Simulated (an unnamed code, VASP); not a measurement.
# Cu12Sb4S13 (I-43m) in two plane-wave programs, part 2 of 3

Aim: how closely do two programs agree when they are given the same cell, functional and k mesh? Of the first pair: The structure shown is the start of the unnamed-code relaxation below; VASP solves that cell, so the two are compared at the walk's first step.

VASP 6.6.1 and the unnamed code.

So far: Starting point; the unnamed code: relaxation, LDA.

### 3. VASP: single point, LDA, start cell, pair 1

Level of this step: LDA, zero-moment start; plane waves and PAW (Cu, Sb, S) (VASP).

The same cell, functional (in two slightly different forms), mesh and smearing now go to VASP, with its own data sets.

Lines of VASP's logs that name or quote its potential files are left out.

Contents of INCAR:

```
SYSTEM = Cu12Sb4S13
PREC = Accurate
ENCUT = 520
EDIFF = 1E-06
NELM = 200
ISMEAR = -1
SIGMA = 0.05
LREAL = .FALSE.
ALGO = Normal
GGA = CA
NBANDS = 136
ISPIN = 2
MAGMOM = 0 0 0 0 0 0 0 0 0 0 0 0 0 0 0 0 0 0 0 0 0 0 0 0 0 0 0 0 0
LASPH = .TRUE.
LMAXMIX = 4
LORBIT = 11
LWAVE = .FALSE.
LCHARG = .FALSE.
ISIF = 2
GGA_COMPAT = .FALSE.
KPAR = 4
```

Contents of POSCAR:

```
Cu12Sb4S13
1.0
   -5.1492430000      5.1492430000      5.1492430000
    5.1492430000     -5.1492430000      5.1492430000
    5.1492430000      5.1492430000     -5.1492430000
Cu Sb S
12 4 13
Direct
    0.2230432706      0.2230432706      0.0000000000
    0.7769568265      0.0000000000      0.7769568265
    0.7500000486      0.2500000486      0.5000000000
    0.0000000000      0.7769568265      0.7769568265
    0.2230432706      0.0000000000      0.2230432706
    0.7769568265      0.7769568265      0.0000000000
    0.0000000000      0.2230432706      0.2230432706
    0.2500000486      0.5000000000      0.7500000486
    0.5000000000      0.2500000486      0.7500000486
    0.5000000000      0.7500000486      0.2500000486
    0.7500000486      0.5000000000      0.2500000486
    0.2500000486      0.7500000486      0.5000000000
    0.5446532626      0.0000000000      0.0000000000
    0.0000000000      0.0000000000      0.5446532626
    0.0000000000      0.5446532626      0.0000000000
    0.4553467374      0.4553467374      0.4553467374
    0.0000000000      0.4816578864      0.2483903945
    0.2332674919      0.7516096055      0.7516096055
    0.2483903945      0.4816578864      0.0000000000
    0.7516096055      0.7516096055      0.2332674919
    0.4816578864      0.0000000000      0.2483903945
    0.7516096055      0.2332674919      0.7516096055
    0.5183421136      0.5183421136      0.7667325081
    0.5183421136      0.7667325081      0.5183421136
    0.7667325081      0.5183421136      0.5183421136
    0.4816578864      0.2483903945      0.0000000000
    0.0000000000      0.2483903945      0.4816578864
    0.2483903945      0.0000000000      0.4816578864
    0.0000000000      0.0000000000      0.0000000000
```

Contents of KPOINTS:

```
Automatic mesh
0
Gamma
6 6 6
0 0 0
```

PAW data sets: Cu, Sb and S (LDA family, release 64).

Run with:

```sh
$ mpirun -np 4 vasp_std
```

Numbers of over 12 decimals in the logs are rounded to 6 here.

The program printed:

```text
[banner, memory and clock lines left out]
running    4 mpi-ranks, on    1 nodes
 distrk:  each k-point on    1 cores,    4 groups
 distr:  one band on    1 cores,    1 groups

 POSCAR found type information on POSCAR CuSbS
 POSCAR found :  3 types and      29 ions
|                                                                             |
|               ----> ADVICE to this user running VASP <----                  |
|                                                                             |
|     You have a (more or less) 'large supercell' and for larger cells it     |
|     might be more efficient to use real-space projection operators.         |
|     Therefore, try LREAL= Auto in the INCAR file.                           |
|     Mind: For very accurate calculation, you might also keep the            |
|     reciprocal projection scheme (i.e. LREAL=.FALSE.).                      |
|                                                                             |

 LDA part: xc-table for (Slater(with rela. corr.)+CA(PZ))
 , standard interpolation
 POSCAR, INCAR and KPOINTS ok, starting setup
 FFT: planning ... GRIDC
 FFT: planning ... GRID_SOFT
 FFT: planning ... GRID
 WAVECAR not read
 entering main loop
       N       E                     dE             d eps       ncg     rms          rms(c)
DAV:   1     0.241513094669E+04    0.24151E+04   -0.91174E+04  8704   0.199E+03
DAV:   2     0.366008394968E+03   -0.20491E+04   -0.19867E+04  8704   0.492E+02
DAV:   3    -0.891423093947E+02   -0.45515E+03   -0.43099E+03 11536   0.242E+02
DAV:   4    -0.154338656382E+03   -0.65196E+02   -0.62869E+02 13568   0.101E+02
DAV:   5    -0.157598322502E+03   -0.32597E+01   -0.32035E+01 13736   0.303E+01    0.369E+01
DAV:   6    -0.157006711126E+03    0.59161E+00   -0.24938E+02 12792   0.166E+02    0.286E+01
DAV:   7    -0.142946751921E+03    0.14060E+02   -0.66166E+01 11296   0.118E+02    0.148E+01
DAV:   8    -0.144353414964E+03   -0.14067E+01   -0.24712E+01 13736   0.356E+01    0.737E+00
DAV:   9    -0.143919243042E+03    0.43417E+00   -0.44633E+00 12456   0.373E+01    0.472E+00
DAV:  10    -0.143702891758E+03    0.21635E+00   -0.14052E+00 12024   0.242E+01    0.163E+00
DAV:  11    -0.143735106218E+03   -0.32214E-01   -0.38584E-01 12632   0.325E+00    0.963E-01
DAV:  12    -0.143736510741E+03   -0.14045E-02   -0.30630E-02 12472   0.310E+00    0.535E-01
DAV:  13    -0.143732569536E+03    0.39412E-02   -0.10030E-02 14040   0.158E+00    0.208E-01
DAV:  14    -0.143732387502E+03    0.18203E-03   -0.29255E-03 13576   0.288E-01    0.130E-01
DAV:  15    -0.143732316144E+03    0.71358E-04   -0.22653E-04 13032   0.103E-01    0.833E-02
DAV:  16    -0.143732240074E+03    0.76070E-04   -0.41743E-04 12640   0.235E-01    0.278E-02
DAV:  17    -0.143732246688E+03   -0.66139E-05   -0.11619E-04 13360   0.750E-02    0.149E-02
DAV:  18    -0.143732246826E+03   -0.13801E-06   -0.55231E-06  8992   0.316E-02
   1 F= -.14373225E+03 E0= -.14364457E+03  d E =-.175345E+00  mag=     0.0000
```

OUTCAR, selected parts (step 3):

```text
ion  position               nearest neighbor table
   1  0.223  0.223  0.000-  19 2.24  26 2.24  29 2.30
   2  0.777  0.000  0.777-  22 2.24  24 2.24  29 2.30
   3  0.750  0.250  0.500-  25 2.29  27 2.29  21 2.29  22 2.29
   4  0.000  0.777  0.777-  18 2.24  25 2.24  29 2.30
   5  0.223  0.000  0.223-  21 2.24  28 2.24  29 2.30
   6  0.777  0.777  0.000-  20 2.24  23 2.24  29 2.30
   7  0.000  0.223  0.223-  17 2.24  27 2.24  29 2.30
   8  0.250  0.500  0.750-  19 2.29  23 2.29  18 2.29  27 2.29
   9  0.500  0.250  0.750-  23 2.29  26 2.29  22 2.29  28 2.29
  10  0.500  0.750  0.250-  21 2.29  24 2.29  19 2.29  20 2.29
  11  0.750  0.500  0.250-  17 2.29  25 2.29  20 2.29  26 2.29
  12  0.250  0.750  0.500-  24 2.29  28 2.29  17 2.29  18 2.29
  13  0.545  0.000  0.000-  18 2.46  21 2.46  26 2.46
  14  0.000  0.000  0.545-  20 2.46  27 2.46  28 2.46
  15  0.000  0.545  0.000-  17 2.46  19 2.46  22 2.46
  16  0.455  0.455  0.455-  23 2.46  24 2.46  25 2.46
  17  0.000  0.482  0.248-   7 2.24  11 2.29  12 2.29  15 2.46
  18  0.233  0.752  0.752-   4 2.24   8 2.29  12 2.29  13 2.46
  19  0.248  0.482  0.000-   1 2.24   8 2.29  10 2.29  15 2.46
  20  0.752  0.752  0.233-   6 2.24  10 2.29  11 2.29  14 2.46
  21  0.482  0.000  0.248-   5 2.24  10 2.29   3 2.29  13 2.46
  22  0.752  0.233  0.752-   2 2.24   3 2.29   9 2.29  15 2.46
  23  0.518  0.518  0.767-   6 2.24   8 2.29   9 2.29  16 2.46
  24  0.518  0.767  0.518-   2 2.24  10 2.29  12 2.29  16 2.46
  25  0.767  0.518  0.518-   4 2.24   3 2.29  11 2.29  16 2.46
  26  0.482  0.248  0.000-   1 2.24   9 2.29  11 2.29  13 2.46
  27  0.000  0.248  0.482-   7 2.24   3 2.29   8 2.29  14 2.46
  28  0.248  0.000  0.482-   5 2.24  12 2.29   9 2.29  14 2.46
  29  0.000  0.000  0.000-   2 2.30   4 2.30   6 2.30   5 2.30   1 2.30   7 2.30

  LATTYP: Found a body centered cubic cell.
 ALAT       =    10.2984860000

 Subroutine GETGRP returns: Found 24 space group operations
 (whereof 24 operations were pure point group operations)

The static configuration has the point symmetry T_d .

 Found     16 irreducible k-points:

   k-points           NKPTS =     16   k-points in BZ     NKDIM =     16   number of bands    NBANDS=    136

   dimension x,y,z NGX =    70 NGY =   70 NGZ =   70
   dimension x,y,z NGXF=   140 NGYF=  140 NGZF=  140

   ENCUT  =  520.0 eV  38.22 Ry    6.18 a.u.  16.58 16.58 16.58*2*pi/ulx,y,z

   NELECT =     230.0000    total number of electrons

 k-points in reciprocal lattice and weights: Automatic mesh
   0.00000000  0.00000000  0.00000000       0.005
   0.16666667  0.00000000  0.00000000       0.056
   0.33333333  0.00000000  0.00000000       0.056
   0.50000000  0.00000000  0.00000000       0.028
   0.16666667  0.16666667  0.00000000       0.111
   0.33333333  0.16666667  0.00000000       0.222
   0.33333333  0.33333333  0.00000000       0.037
   0.16666667  0.16666667  0.16666667       0.037
   0.33333333  0.16666667  0.16666667       0.056
[...]
0.50000000  0.50000000  0.33333333       0.056
   0.50000000  0.50000000  0.50000000       0.005

 average (electrostatic) potential at core
       1 -66.1439       2 -66.1439       3 -66.0226       4 -66.1439       5 -66.1439
       6 -66.1439       7 -66.1439       8 -66.0226       9 -66.0226      10 -66.0226
      11 -66.0226      12 -66.0226      13 -88.6707      14 -88.6707      15 -88.6707
      16 -88.6707      17 -86.8181      18 -86.8181      19 -86.8181      20 -86.8181
      21 -86.8181      22 -86.8181      23 -86.8181      24 -86.8181      25 -86.8181
      26 -86.8181      27 -86.8181      28 -86.8181      29 -87.2866

 E-fermi :   5.2302

 spin component 1
 k-point     1 :       0.0000    0.0000    0.0000
  band No.  band energies     occupation
    ...
    108       4.4117      1.00000
    109       4.4117      1.00000
    110       4.9250      0.99777
    111       4.9250      0.99777
    112       4.9250      0.99777
    113       5.3171      0.14968
    114       5.3171      0.14968
    115       5.3171      0.14968
    116       5.3366      0.10646
    117       7.0756      0.00000
    ...

 k-point     2 :       0.1667    0.0000    0.0000
  band No.  band energies     occupation
    ...
    109       4.5511      1.00000
    110       4.8367      0.99962
    111       4.8554      0.99945
    112       4.9058      0.99848
    113       5.2140      0.58053
    114       5.2573      0.36777
    115       5.2836      0.25590
    116       5.2944      0.21686
    117       6.9420      0.00000
    118       7.1253      0.00000
    ...

 k-point     3 :       0.3333    0.0000    0.0000
  band No.  band energies     occupation
    ...
    111       4.8556      0.99944
    112       4.9043      0.99853
    113       5.1016      0.92904
[...]
114       5.1990      0.65116
    115       5.2099      0.60032
    116       5.2523      0.39164
    117       6.7788      0.00000
    118       7.1118      0.00000
    119       7.1610      0.00000
    120       7.4307      0.00000
    ...

 k-point     6 :       0.3333    0.1667    0.0000
  band No.  band energies     occupation
    ...
    112       4.9595      0.99557
    113       5.0319      0.98143
    114       5.0932      0.93938
    115       5.1640      0.79005
    116       5.2074      0.61225
    117       6.8289      0.00000
    118       7.1391      0.00000
    119       7.1723      0.00000
    120       7.2517      0.00000
    121       7.3909      0.00000
    ...

 spin component 2
 k-point     1 :       0.0000    0.0000    0.0000
  band No.  band energies     occupation
    ...
    108       4.4117      1.00000
    109       4.4117      1.00000
    110       4.9250      0.99777
    111       4.9250      0.99777
    112       4.9250      0.99777
    113       5.3171      0.14968
    114       5.3171      0.14968
    115       5.3171      0.14968
    116       5.3366      0.10646
    117       7.0756      0.00000
    ...

 k-point     2 :       0.1667    0.0000    0.0000
  band No.  band energies     occupation
    ...
    109       4.5511      1.00000
    110       4.8367      0.99962
    111       4.8554      0.99945
    112       4.9058      0.99848
    113       5.2140      0.58052
    114       5.2573      0.36777
    115       5.2836      0.25589
    116       5.2944      0.21685
    117       6.9420      0.00000
    118       7.1253      0.00000
    ...

  Total      -14.8544735    -14.8544735    -14.8544735     -0.0000000      0.0000000      0.0000000
  in kB      -43.5790434    -43.5790434    -43.5790434     -0.0000000      0.0000000      0.0000000
  external PRESSURE =     -43.5790434 kB  Pullay stress =       0.0000000 kB

  energy-cutoff  :      520.00
  volume of cell :      546.12
      direct lattice vectors                 reciprocal lattice vectors
    -5.149243000  5.149243000  5.149243000     0.000000000  0.097101652  0.097101652
     5.149243000 -5.149243000  5.149243000     0.097101652  0.000000000  0.097101652
     5.149243000  5.149243000 -5.149243000     0.097101652  0.097101652  0.000000000

 POSITION                                       TOTAL-FORCE (eV/Angst)
 -----------------------------------------------------------------------------------
      0.00000      0.00000      2.29701         0.000000      0.000000      0.008311
      0.00000      8.00148      0.00000         0.000000     -0.008311      0.000000
      0.00000      5.14924      2.57462         0.000000      0.000000      0.000000
      8.00148      0.00000      0.00000        -0.008311      0.000000      0.000000
      0.00000      2.29701      0.00000         0.000000      0.008311      0.000000
      0.00000      0.00000      8.00148         0.000000      0.000000     -0.008311
      2.29701      0.00000      0.00000         0.008311      0.000000      0.000000
      5.14924      2.57462      0.00000         0.000000      0.000000      0.000000
      2.57462      5.14924      0.00000         0.000000      0.000000      0.000000
      2.57462     -0.00000      5.14924         0.000000      0.000000      0.000000
     -0.00000      2.57462      5.14924         0.000000      0.000000      0.000000
      5.14924      0.00000      2.57462         0.000000      0.000000      0.000000
     -2.80455      2.80455      2.80455        -0.074645      0.074645      0.074645
      2.80455      2.80455     -2.80455         0.074645      0.074645     -0.074645
      2.80455     -2.80455      2.80455         0.074645     -0.074645      0.074645
      2.34469      2.34469      2.34469        -0.074645     -0.074645     -0.074645
      3.75920     -1.20115      1.20115         0.150433      0.148403     -0.148403
      6.53929      1.20115      1.20115        -0.150433     -0.148403     -0.148403
      1.20115     -1.20115      3.75920        -0.148403      0.148403      0.150433
      1.20115      1.20115      6.53929        -0.148403     -0.148403     -0.150433
     -1.20115      3.75920      1.20115         0.148403      0.150433     -0.148403
      1.20115      6.53929      1.20115        -0.148403     -0.150433     -0.148403
      3.94809      3.94809      1.39005         0.148403      0.148403     -0.150433
      3.94809      1.39005      3.94809         0.148403     -0.150433      0.148403
      1.39005      3.94809      3.94809        -0.150433      0.148403      0.148403
     -1.20115      1.20115      3.75920         0.148403     -0.148403      0.150433
      3.75920      1.20115     -1.20115         0.150433     -0.148403      0.148403
      1.20115      3.75920     -1.20115        -0.148403      0.150433      0.148403
      0.00000      0.00000      0.00000         0.000000      0.000000      0.000000
 -----------------------------------------------------------------------------------
    total drift:                               -0.000358     -0.000358     -0.000361

  FREE ENERGIE OF THE ION-ELECTRON SYSTEM (eV)
  ---------------------------------------------------
  free  energy   TOTEN  =      -143.7322468256 eV

  energy  without entropy=     -143.5569016125  energy(sigma->0) =     -143.64457422

 total charge
# of ion       s       p       d       tot
------------------------------------------
    1        0.392   0.336   9.250   9.979
    2        0.392   0.336   9.250   9.979
    3        0.397   0.399   9.219  10.015
    4        0.392   0.336   9.250   9.979
    5        0.392   0.336   9.250   9.979
    6        0.392   0.336   9.250   9.979
    7        0.392   0.336   9.250   9.979
    8        0.397   0.399   9.219  10.015
    9        0.397   0.399   9.219  10.015
   10        0.397   0.399   9.219  10.015
   11        0.397   0.399   9.219  10.015
   12        0.397   0.399   9.219  10.015
   13        1.236   1.062   0.074   2.373
   14        1.236   1.062   0.074   2.373
   15        1.236   1.062   0.074   2.373
   16        1.236   1.062   0.074   2.373
   17        1.331   2.352   0.000   3.682
   18        1.331   2.352   0.000   3.682
   19        1.331   2.352   0.000   3.682
   20        1.331   2.352   0.000   3.682
   21        1.331   2.352   0.000   3.682
   22        1.331   2.352   0.000   3.682
   23        1.331   2.352   0.000   3.682
   24        1.331   2.352   0.000   3.682
   25        1.331   2.352   0.000   3.682
   26        1.331   2.352   0.000   3.682
   27        1.331   2.352   0.000   3.682
   28        1.331   2.352   0.000   3.682
   29        1.288   2.401   0.000   3.689
--------------------------------------------------
tot         26.934  39.286 111.112 177.332

 magnetization (x)
# of ion       s       p       d       tot
------------------------------------------
    1       -0.000  -0.000   0.000   0.000
    2       -0.000  -0.000   0.000   0.000
    3       -0.000   0.000   0.000   0.000
    4       -0.000  -0.000   0.000   0.000
    5       -0.000  -0.000   0.000   0.000
    6       -0.000  -0.000   0.000   0.000
    7       -0.000  -0.000   0.000   0.000
    8       -0.000   0.000   0.000   0.000
    9       -0.000   0.000   0.000   0.000
   10       -0.000   0.000   0.000   0.000
   11       -0.000   0.000   0.000   0.000
   12       -0.000   0.000   0.000   0.000
   13        0.000   0.000   0.000   0.000
   14        0.000   0.000   0.000   0.000
   15        0.000   0.000   0.000   0.000
   16        0.000   0.000   0.000   0.000
   17        0.000   0.000   0.000   0.000
   18        0.000   0.000   0.000   0.000
   19        0.000   0.000   0.000   0.000
   20        0.000   0.000   0.000   0.000
   21        0.000   0.000   0.000   0.000
   22        0.000   0.000   0.000   0.000
   23        0.000   0.000   0.000   0.000
   24        0.000   0.000   0.000   0.000
   25        0.000   0.000   0.000   0.000
   26        0.000   0.000   0.000   0.000
   27        0.000   0.000   0.000   0.000
   28        0.000   0.000   0.000   0.000
   29        0.000   0.000   0.000   0.000
--------------------------------------------------
tot         -0.000   0.000   0.000   0.000

[... 4 further parts left out ...]
```

This run allows spin, but its moments start at zero, where symmetry between the spins tends to hold them, although Cu can carry a moment.

### 4. Comparison

Known differences besides the potentials themselves: the two LDA forms differ slightly; the data sets hold 366 valence electrons in the unnamed code (on its default PAW (the set named soft_2) files) and 230 in VASP; the cutoff is 420 eV in the unnamed code and 520 eV in VASP; VASP's log shows a relativistic correction to its local exchange, the unnamed code's none. Total energies have different zeros and are not compared.

Forces on 10 of the 29 atoms, those with the largest forces and the largest differences (eV/Å; atoms numbered as in POSCAR):

| atom | unnamed code x, y, z | VASP x, y, z |
| --- | --- | --- |
| Sb13 | -0.047, 0.047, 0.047 | -0.075, 0.075, 0.075 |
| Sb14 | 0.047, 0.047, -0.047 | 0.075, 0.075, -0.075 |
| Sb15 | 0.047, -0.047, 0.047 | 0.075, -0.075, 0.075 |
| S21 | 0.142, 0.155, -0.142 | 0.148, 0.150, -0.148 |
| S22 | -0.142, -0.155, -0.142 | -0.148, -0.150, -0.148 |
| S23 | 0.142, 0.142, -0.155 | 0.148, 0.148, -0.150 |
| S24 | 0.142, -0.155, 0.142 | 0.148, -0.150, 0.148 |
| S26 | 0.142, -0.142, 0.155 | 0.148, -0.148, 0.150 |
| S27 | 0.155, -0.142, 0.142 | 0.150, -0.148, 0.148 |
| S28 | -0.142, 0.155, 0.142 | -0.148, 0.150, 0.148 |

The forces differ by 12 meV/Å r.m.s., which is 11.7 % of the r.m.s. force of 0.100 eV/Å (both taken over all components). Moments aren't recorded for both runs of this pair, so they may hold unlike magnetic states.

### 5. The unnamed code: relaxation, LDA

This run makes the geometry at which the two programs are then compared. The cell compared in this pair holds 510.00 Å³, against 546.12 Å³ for the pair before.

The structure compared here is the end of the unnamed-code relaxation.

This is the run of step 2 again, met here at its other cell.

(Part 2 of 3 ends here.)

[Lines on the potential files, build, host, timing and source positions are cut from VASP's logs without a mark.]

[Logs are printed without paths, hosts, clocks, repeated set-up lines and the standing remarks that a program may print on its own settings, such as how far it seeks lower states.]

[Hosts, paths, dates, database ids (printed as entryN), source tags and the programs' standing remarks are cut or masked in the printed files.]

[VASP runs that did not converge can be left out without a line of their own.]
